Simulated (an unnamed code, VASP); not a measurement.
# SiO2 (Quartz): VASP beside the unnamed code

Aim: how closely do two programs agree when they are given the same cell, functional and k mesh? The cell is taken from a series of runs on this material, whose earlier steps may have relaxed, scaled, displaced or heated it; both programs get it as it stands.

Method: plane waves, with VASP 6.6.1 beside it; r2SCAN, in the unnamed code.

## 1. The starting structure

The structure is trigonal, space group P3_121 (No. 152). Conventional cell: a = 4.916 Å, b = 4.916 Å, c = 5.409 Å, α = 90.00°, β = 90.00°, γ = 120.00°. Nearest to Si lie 4 O at 1.61 Å. Nearest to O lie 2 Si at 1.61 Å. Farther neighbours and most contacts between anions are not listed.

## 2. The unnamed code: single point, r2SCAN

The unnamed code runs on its default PAW (the set named soft_2) files.

A single point takes one fixed geometry, so differences don't come from the geometry; what else differs is listed under the comparison.

The input, input.yaml:

```yaml
crystal:
  lattice:
    - [4.9158, 0.0, 0.0]
    - [-2.4579, 4.2572076799, 0.0]
    - [0.0, 0.0, 5.4091]
  atoms:
    - { symbol: Si, position: [0.4697, 0.4697, 0.0] }
    - { symbol: Si, position: [0.0, 0.5303, 0.6666666667] }
    - { symbol: Si, position: [0.5303, 0.0, 0.3333333333] }
    - { symbol: O, position: [0.8538, 0.268, 0.4523333333] }
    - { symbol: O, position: [0.732, 0.5858, 0.7856666667] }
    - { symbol: O, position: [0.4142, 0.1462, 0.119] }
    - { symbol: O, position: [0.268, 0.8538, 0.5476666667] }
    - { symbol: O, position: [0.5858, 0.732, 0.2143333333] }
    - { symbol: O, position: [0.1462, 0.4142, 0.881] }
kpoints:
  mp_grid: { grid: [5, 5, 4] }
scf:
  occupations: { method: fixed }
hamiltonian:
  xc: r2scan
  pseudopotentials: { kind: paw }
output:
  optics:
    e_range: [0, 14]
    de: 0.05
    sigma: 0.15
    nscf_kmesh: { grid: [6, 6, 4] }
    bands: { spectra_wanted_up_to: 14 }
```

Launch:

```
$ dft run input.yaml --threads 4 --pin off --max-ram 8192MiB --backend cpu --events-out ev --progress --plain --runs-dir out
```

Numbers of over 12 decimals in the logs are rounded to 6 here.

Output:

```text
Engine: dft, aarch64-unknown-linux-gnu
Pseudopotentials: kind: paw
Pseudopotential: Si, paw, valence charge 4, recommended cutoff 500 eV (meta_gga), Si.paw
Pseudopotential: O, paw, valence charge 6, recommended cutoff 500 eV (meta_gga), O.paw
Functional definition: r2SCAN
  parameter k0 = 0.174
  parameter k1 = 0.065
  parameter a1 = 4.9479
  exchange = r2scan_x(k0 = k0, k1 = k1, a1 = a1)
  correlation = r2scan_c
Crystal: 9 atoms, lattice volume = 113.199 Å³
Basis set: ecut = 500 eV, 2869 PW (Γ), exchange–correlation on 144×144×160 points (64 copies of the dense FFT grid, shifted against one another)
Bands: 33, of which v1, the nominal top of the filled ones, is band 24 counted from 1 (23 counted from 0)
Symmetry: 6 space group operations
Space group: P3121 (ITA 152), of the structure as read, at distance tolerance 4.8e-5 Å
k-points: 17 of 100 (time reversal used)
Non-local potential: Si, projectors of the file, l = 0: 2, l = 1: 2, l = 2: 2
Non-local potential: O, projectors of the file, l = 0: 2, l = 1: 2, l = 2: 1
PAW form: soft (Blöchl's): semilocal exchange-correlation on the pseudo side does not see the compensation charge
PAW frozen core: Si, regenerated for the run's functional (the file was generated under x = pbe(κ = 0.804, μ = 0.219515), c = pbe(β = 0.066725))
PAW frozen core: O, regenerated for the run's functional (the file was generated under x = pbe(κ = 0.804, μ = 0.219515), c = pbe(β = 0.066725))
PAW one-centre angular grid: Si, 302 points (default); XC on 160 Gauss nodes
PAW one-centre angular grid: O, 302 points (default); XC on 160 Gauss nodes
Initial density: superposition of atomic densities (neutral atoms: chi_scale 0, normalization atom), corrected by the library's trained network
Initial wavefunctions: pseudopotential atomic-orbital guess
Functional: x = r2scan, c = r2scan; τ floored in thin density (d = 2e-4 eV/Å³)
SCF iter   1: F=—  HF=-5340.031715 eV  |F-HF|=—  |Δ(HF+E_count)|=         —  Δρ=6.88e-3  dr2=5.34e-2  dr2_τ=8.03e-1  ethr=1.77e-3  ⟨swp⟩=5.0  Hψ=2566  notcnv=0  defer=106
preconditioner: auto → Resta (q_TF=auto, 2.365 Å⁻¹)  ε∞=2.8  [insulator: Δε(μ)=6.684 eV  Ē_g=18.276 eV  n_scr=22 (ndim 8)  ℏωp=24.2 eV  f_vac=0.113  ε∞_Penn≈2.8]
SCF iter   2: F=—  HF=-5340.287856 eV  |F-HF|=—  |Δ(HF+E_count)|=   2.56e-1  Δρ=4.69e-3  dr2=1.80e-2  dr2_τ=1.12e-3  ethr=1.11e-4  ⟨swp⟩=3.0  Hψ=1191  notcnv=0  defer=119
SCF iter   3: F=—  HF=-5340.284812 eV  |F-HF|=—  |Δ(HF+E_count)|=   3.04e-3  Δρ=5.08e-4  dr2=1.00e-4  dr2_τ=1.40e-4  ethr=3.75e-5  ⟨swp⟩=2.0  Hψ=861  notcnv=0  defer=118
SCF iter   4: F=—  HF=-5340.284936 eV  |F-HF|=—  |Δ(HF+E_count)|=   1.24e-4  Δρ=1.89e-4  dr2=1.84e-5  dr2_τ=1.88e-6  ethr=2.09e-7  ⟨swp⟩=2.0  Hψ=963  notcnv=0  defer=118
SCF iter   5: F=—  HF=-5340.284942 eV  |F-HF|=—  |Δ(HF+E_count)|=   5.73e-6  Δρ=6.14e-5  dr2=4.21e-6  dr2_τ=2.45e-7  ethr=3.84e-8  ⟨swp⟩=2.0  Hψ=902  notcnv=0  defer=98
SCF iter   6: F=—  HF=-5340.284941 eV  |F-HF|=—  |Δ(HF+E_count)|=   2.77e-7  Δρ=2.51e-5  dr2=7.93e-7  dr2_τ=1.31e-8  ethr=8.77e-9  ⟨swp⟩=3.0  Hψ=954  notcnv=0  defer=53
SCF iter   7: F=—  HF=-5340.284941 eV  |F-HF|=—  |Δ(HF+E_count)|=   1.40e-7  Δρ=4.55e-6  dr2=2.47e-8  dr2_τ=7.03e-10  ethr=1.65e-9  ⟨swp⟩=3.0  Hψ=1057  notcnv=0  defer=53
SCF iter   8: F=—  HF=-5340.284941 eV  |F-HF|=—  |Δ(HF+E_count)|=   4.93e-9  Δρ=3.57e-7  dr2=1.30e-10  dr2_τ=1.37e-11  ethr=5.14e-11  ⟨swp⟩=2.0  Hψ=910  notcnv=0  defer=53
SCF iter   9: F=-5340.284941 eV  HF=-5340.284941 eV  |F-HF|=9.09e-13  |Δ(HF+E_count)|=  1.01e-10  Δρ=8.74e-8  dr2=8.40e-12  dr2_τ=2.01e-13  ethr=1.00e-12  ⟨swp⟩=13.1  Hψ=2773  notcnv=0
SCF 1 converged in 9 iterations: F = -5340.284941 eV  dr2 = 8.40e-12
  greatest PAW one-centre occupation: 0.870 electrons in one spin orbital (limit 2), on the O atom at site 8 (counted from 0), in its partial waves of l = 0
NSCF: frozen V_eff on 24 k-points
output.optics: what the bands over the 57 summed would add to eps1, eps2 and the energy-loss function is held between a lower and an upper bound (8 Lanczos steps). eps1, eps2 and their loss function (loss_summed_bands) are given on every row as the summed bands alone make them. Along an axis, on a row where the two bounds hold the loss function to about 1 % of the greater of itself and 0.5 % of |1/eps|, its cell (loss_completed) is given, with the completed eps1 and eps2 that it is formed of (a cell that is left empty reads nan in the table and null in the record). The two bounds hold it so along every axis on all 281 rows up to 14.000 eV. [rest of the remark cut]
SCF converged after 9 iterations
Free energy (F): -5340.284941 eV
Harris-Foulkes:  -5340.284941 eV  (|F-HF|=9.09e-13)
Internal energy: -5340.284941 eV  (E = F + TS)
E sigma→0 (E₀):  -5340.284941 eV
Fermi energy:    2.058614 eV
--- Per-component energies (eV) ---
  E_band       = -241.693740
  E_kinetic    = 1217.103777
  E_local      = -2962.333760  (includes V_loc(G=0)·N_el)
  E_nonlocal   = 354.458790
  E_hartree    = 1066.667623
  E_xc         = -600.861805
  E_vxc        = -795.232484  (∫ρ·V_xc dr)
  E_paw        = -2525.930142  (= ΣΔE_a)
  E_vpaw       = -238.931243  (= ΣTr[D̂ρ^β])
  E_aug_tail   = 0.006424  (compensation charges beyond the density's cutoff)
  E_vtau       = 49.899393  (kinetic-family band-sum trace: ∫τ·v_τ [+ j·A + Jᵃ·Aᵃ] dr)
  E_ewald      = -1888.974903
  E_core_change = -0.420944  (= ΣΔE_core)
  E_smearing   = -0.000000  (= −TS)
  E_closure    = -0.000000  (closes the sum)
  Σ components = -5340.284941   (vs F -5340.284941, Δ=0.00e0)
--- Band table (eV; the first three rows and the last of 17) ---
  k-point 0: bands = [... 20 lower, 1.0519, 1.3752, 1.7568, 1.7568, 8.7139, 12.1866, 12.1866, 12.7013, ... 5 higher]
  k-point 1: bands = [... 20 lower, 0.9877, 1.5291, 1.8415, 1.9737, 9.3228, 12.0419, 12.0602, 12.1445, ... 5 higher]
  k-point 2: bands = [... 20 lower, 0.8528, 1.8517, 1.8517, 1.9763, 10.7157, 10.7157, 11.8362, 12.7449, ... 5 higher]
  k-point 16: bands = [... 20 lower, 1.1862, 1.2432, 1.4317, 1.6815, 12.0228, 12.5443, 12.5773, 12.7421, ... 5 higher]
```

Wall time 66 s (4 threads of Arm Neoverse V1, shared host); peak memory 1.2 GiB.

## 3. VASP: single point, r2SCAN

The same cell, functional and mesh now go to VASP, with its own data sets.

Lines of VASP's logs that name or quote its potential files are left out.

The input, INCAR:

```
SYSTEM = SiO2
PREC = Accurate
ENCUT = 580
EDIFF = 1E-06
NELM = 120
ISMEAR = 0
SIGMA = 0.01
LREAL = .FALSE.
ALGO = Normal
METAGGA = R2SCAN
LASPH = .TRUE.
NBANDS = 33
LORBIT = 11
LWAVE = .FALSE.
LCHARG = .FALSE.
ISIF = 2
GGA_COMPAT = .FALSE.
EFERMI = MIDGAP
LMIXTAU = .TRUE.
KPAR = 2
```

The input, POSCAR:

```
SiO2
1.0
    4.9158000000      0.0000000000      0.0000000000
   -2.4579000000      4.2572076799      0.0000000000
    0.0000000000      0.0000000000      5.4091000000
Si O
3 6
Direct
    0.4697000000      0.4697000000      1.0000000000
    0.0000000000      0.5303000000      0.6666666667
    0.5303000000      0.0000000000      0.3333333333
    0.8538000000      0.2680000000      0.4523333333
    0.7320000000      0.5858000000      0.7856666667
    0.4142000000      0.1462000000      0.1190000000
    0.2680000000      0.8538000000      0.5476666667
    0.5858000000      0.7320000000      0.2143333333
    0.1462000000      0.4142000000      0.8810000000
```

The input, KPOINTS:

```
Automatic mesh
0
Gamma
5 5 4
0 0 0
```

PAW data sets: Si and O (PBE family, release 64).

Launch:

```
$ mpirun -np 2 vasp_std
```

Output:

```text
[banner, memory and clock lines left out]
running    2 mpi-ranks, on    1 nodes
 distrk:  each k-point on    1 cores,    2 groups
 distr:  one band on    1 cores,    1 groups

 POSCAR found type information on POSCAR SiO
 POSCAR found :  2 types and       9 ions
|                                                                             |
|               ----> ADVICE to this user running VASP <----                  |
|                                                                             |
|     You enforced a specific xc type in the INCAR file but a different       |
|     [... a line on the potential file left out ...]
|     I HOPE YOU KNOW WHAT YOU ARE DOING!                                     |
|                                                                             |

 LDA part: xc-table for (None), standard interpolation
 POSCAR, INCAR and KPOINTS ok, starting setup
 FFT: planning ... GRIDC
 FFT: planning ... GRID_SOFT
 FFT: planning ... GRID
 WAVECAR not read
 entering main loop
       N       E                     dE             d eps       ncg     rms          rms(c)
DAV:   1     0.276609803409E+03    0.27661E+03   -0.27676E+04  1122   0.151E+03
DAV:   2    -0.931095883402E+02   -0.36972E+03   -0.35702E+03  1453   0.326E+02
DAV:   3    -0.112967641124E+03   -0.19858E+02   -0.19762E+02  1420   0.803E+01
DAV:   4    -0.113180250864E+03   -0.21261E+00   -0.21241E+00  1420   0.927E+00
DAV:   5    -0.113183159715E+03   -0.29089E-02   -0.29081E-02  1412   0.107E+00    0.262E+01
DAV:   6    -0.945385291767E+02    0.18645E+02   -0.22664E+01  1270   0.240E+01    0.151E+01
DAV:   7    -0.875238010564E+02    0.70147E+01   -0.18826E+00  1348   0.104E+01    0.496E+00
DAV:   8    -0.948474690114E+02   -0.73237E+01   -0.26440E+00  1177   0.914E+00    0.310E+00
DAV:   9    -0.891588587516E+02    0.56886E+01   -0.14475E+00  1160   0.716E+00    0.820E-01
DAV:  10    -0.892829034635E+02   -0.12404E+00   -0.33216E-01  1140   0.484E+00    0.744E-01
DAV:  11    -0.892554300044E+02    0.27473E-01   -0.56373E-03  1428   0.548E-01    0.626E-01
DAV:  12    -0.894345243697E+02   -0.17909E+00   -0.84303E-02  1158   0.228E+00    0.184E-01
DAV:  13    -0.894367841577E+02   -0.22598E-02   -0.10096E-02  1419   0.671E-01    0.117E-01
DAV:  14    -0.894380585223E+02   -0.12744E-02   -0.24638E-03  1265   0.379E-01    0.639E-02
DAV:  15    -0.894422643867E+02   -0.42059E-02   -0.32462E-03  1165   0.551E-01    0.364E-02
DAV:  16    -0.894427681182E+02   -0.50373E-03   -0.18884E-04  1266   0.113E-01    0.384E-02
DAV:  17    -0.894430882359E+02   -0.32012E-03   -0.82563E-05  1265   0.723E-02    0.206E-02
DAV:  18    -0.894431413822E+02   -0.53146E-04   -0.95623E-05  1234   0.704E-02    0.115E-02
DAV:  19    -0.894431996323E+02   -0.58250E-04   -0.20926E-05  1225   0.393E-02    0.633E-03
DAV:  20    -0.894431983003E+02    0.13320E-05   -0.11422E-06  1012   0.803E-03    0.221E-03
DAV:  21    -0.894432012558E+02   -0.29555E-05   -0.51127E-07   866   0.726E-03    0.131E-03
DAV:  22    -0.894432008253E+02    0.43043E-06   -0.76848E-08   729   0.221E-03
   1 F= -.89443201E+02 E0= -.89443201E+02  d E =0.000000E+00
```

From OUTCAR (step 3):

```text
ion  position               nearest neighbor table
   1  0.470  0.470  0.000-   6 1.61   9 1.61   8 1.61   5 1.61   3 3.06   3 3.06   2 3.06   2 3.06

  LATTYP: Found a hexagonal cell.
 ALAT       =     4.9158000000
 C/A-ratio  =     1.1003498922

 Subroutine GETGRP returns: Found  6 space group operations
 (whereof  2 operations were pure point group operations)

The static configuration has the point symmetry C_2 .
 The point group associated with its full space group is D_3 .

 Found     17 irreducible k-points:

   k-points           NKPTS =     17   k-points in BZ     NKDIM =     17   number of bands    NBANDS=     33

   dimension x,y,z NGX =    40 NGY =   40 NGZ =   42
   dimension x,y,z NGXF=    80 NGYF=   80 NGZF=   84

   ENCUT  =  580.0 eV  42.63 Ry    6.53 a.u.   9.65  9.65 10.62*2*pi/ulx,y,z

   NELECT =      48.0000    total number of electrons

 k-points in reciprocal lattice and weights: Automatic mesh
   0.00000000  0.00000000  0.00000000       0.010
   0.20000000  0.00000000  0.00000000       0.060
   0.40000000 -0.00000000  0.00000000       0.060
   0.20000000  0.20000000  0.00000000       0.060
   0.40000000  0.20000000  0.00000000       0.060
   0.00000000  0.00000000  0.25000000       0.020
   0.20000000  0.00000000  0.25000000       0.060
   0.00000000  0.20000000  0.25000000       0.060
   0.40000000 -0.00000000  0.25000000       0.060
[...]
0.20000000  0.20000000  0.50000000       0.060
   0.40000000  0.20000000  0.50000000       0.060

 average (electrostatic) potential at core
       1 -89.4726       2 -89.4726       3 -89.4726       4 -76.2177       5 -76.2177
       6 -76.2177       7 -76.2177       8 -76.2177       9 -76.2177

 E-fermi :   3.9461

 k-point     1 :       0.0000    0.0000    0.0000
  band No.  band energies     occupation
    ...
     20      -0.3878      2.00000
     21      -0.3878      2.00000
     22      -0.0652      2.00000
     23       0.3128      2.00000
     24       0.3128      2.00000
     25       7.2751      0.00000
     26      10.7292      0.00000
     27      10.7292      0.00000
     28      11.2496      0.00000
     29      11.2496      0.00000
    ...

 k-point     2 :       0.2000    0.0000    0.0000
  band No.  band energies     occupation
    ...
     20      -0.4630      2.00000
     21      -0.3859      2.00000
     22      -0.1956      2.00000
     23       0.3731      2.00000
     24       0.4311      2.00000
     25       7.8799      0.00000
     26      10.7448      0.00000
     27      10.8303      0.00000
     28      11.3105      0.00000
     29      11.4411      0.00000
    ...

 k-point     3 :       0.4000   -0.0000    0.0000
  band No.  band energies     occupation
    ...
     20      -0.5005      2.00000
     21      -0.4244      2.00000
     22      -0.1923      2.00000
     23       0.3652      2.00000
     24       0.5720      2.00000
     25       9.1984      0.00000
     26      10.6472      0.00000
     27      11.0294      0.00000
     28      11.3452      0.00000
     29      11.8794      0.00000
    ...

  Total        1.1682574      1.1682574      1.1974538     -0.0000000      0.0000000      0.0000000
  in kB       16.5350328     16.5350328     16.9482669     -0.0000000      0.0000000      0.0000000
  external PRESSURE =      16.6727775 kB  Pullay stress =       0.0000000 kB

  energy-cutoff  :      580.00
  volume of cell :      113.20
      direct lattice vectors                 reciprocal lattice vectors
     4.915800000  0.000000000  0.000000000     0.203425689  0.117447876  0.000000000
    -2.457900000  4.257207680  0.000000000     0.000000000  0.234895752  0.000000000
     0.000000000  0.000000000  5.409100000     0.000000000  0.000000000  0.184873639

 POSITION                                       TOTAL-FORCE (eV/Angst)
 -----------------------------------------------------------------------------------
      1.15448      1.99961      0.00000        -0.007631     -0.013217      0.000000
     -1.30342      2.25760      3.60607        -0.007631      0.013217      0.000000
      2.60685      0.00000      1.80303         0.015262     -0.000000      0.000000
      3.53839      1.14093      2.44672         0.105709      0.000120     -0.049554
      2.15853      2.49387      4.24975        -0.052958      0.091487     -0.049554
      1.67678      0.62240      0.64368        -0.052751     -0.091606     -0.049554
     -0.78112      3.63480      2.96238        -0.052751      0.091606      0.049554
      1.08049      3.11628      1.15935         0.105709     -0.000120      0.049554
     -0.29937      1.76334      4.76542        -0.052958     -0.091487      0.049554
 -----------------------------------------------------------------------------------
    total drift:                                0.000000     -0.000000     -0.000000

  FREE ENERGIE OF THE ION-ELECTRON SYSTEM (eV)
  ---------------------------------------------------
  free  energy   TOTEN  =       -89.4432008253 eV

  energy  without entropy=      -89.4432008253  energy(sigma->0) =      -89.44320083

 total charge
# of ion       s       p       d       tot
------------------------------------------
    1        0.637   1.011   0.000   1.648
    2        0.637   1.011   0.000   1.648
    3        0.637   1.011   0.000   1.648
    4        1.553   3.736   0.000   5.289
    5        1.553   3.736   0.000   5.289
    6        1.553   3.736   0.000   5.289
    7        1.553   3.736   0.000   5.289
    8        1.553   3.736   0.000   5.289
    9        1.553   3.736   0.000   5.289
--------------------------------------------------
tot         11.230  25.450   0.000  36.680

[... 3 further parts left out ...]
```

The run ends at a pressure of 1.67 GPa, with forces up to 0.12 eV/Å.

## 4. Differences

Known differences besides the potentials themselves: VASP keeps PBE cores, the unnamed code makes them for the functional; fixed occupations in the unnamed code, narrow Gaussian smearing in VASP; the cutoff is 500 eV in the unnamed code and 580 eV in VASP. Total energies have different zeros and are not compared.

Both answers:

| quantity | unnamed code | VASP | difference |
| --- | --- | --- | --- |
| gap on the k mesh (eV) | 6.655 | 6.658 | -0.003 |

A gap on the mesh is an upper bound, since the band edges may lie between its points.

## 5. Outcome

```
difference in gap on the k mesh (single point, r2SCAN) : -0.0028 eV
```

In words: The difference in gap on the k mesh is -0.0028 eV (single point, r2SCAN), within the 0.08 eV picked in this series as the mark of a large difference. How closely two codes agree says nothing of how well the functional describes the real material.

[Lines on the potential files, build, host, timing and source positions are cut from VASP's logs without a mark.]

[Logs are printed without paths, hosts, clocks, repeated set-up lines and the standing remarks that a program may print on its own settings, such as how far it seeks lower states.]

[Hosts, paths, dates, database ids (printed as entryN), source tags and the programs' standing remarks are cut or masked in the printed files.]

[VASP runs that did not converge can be left out without a line of their own.]
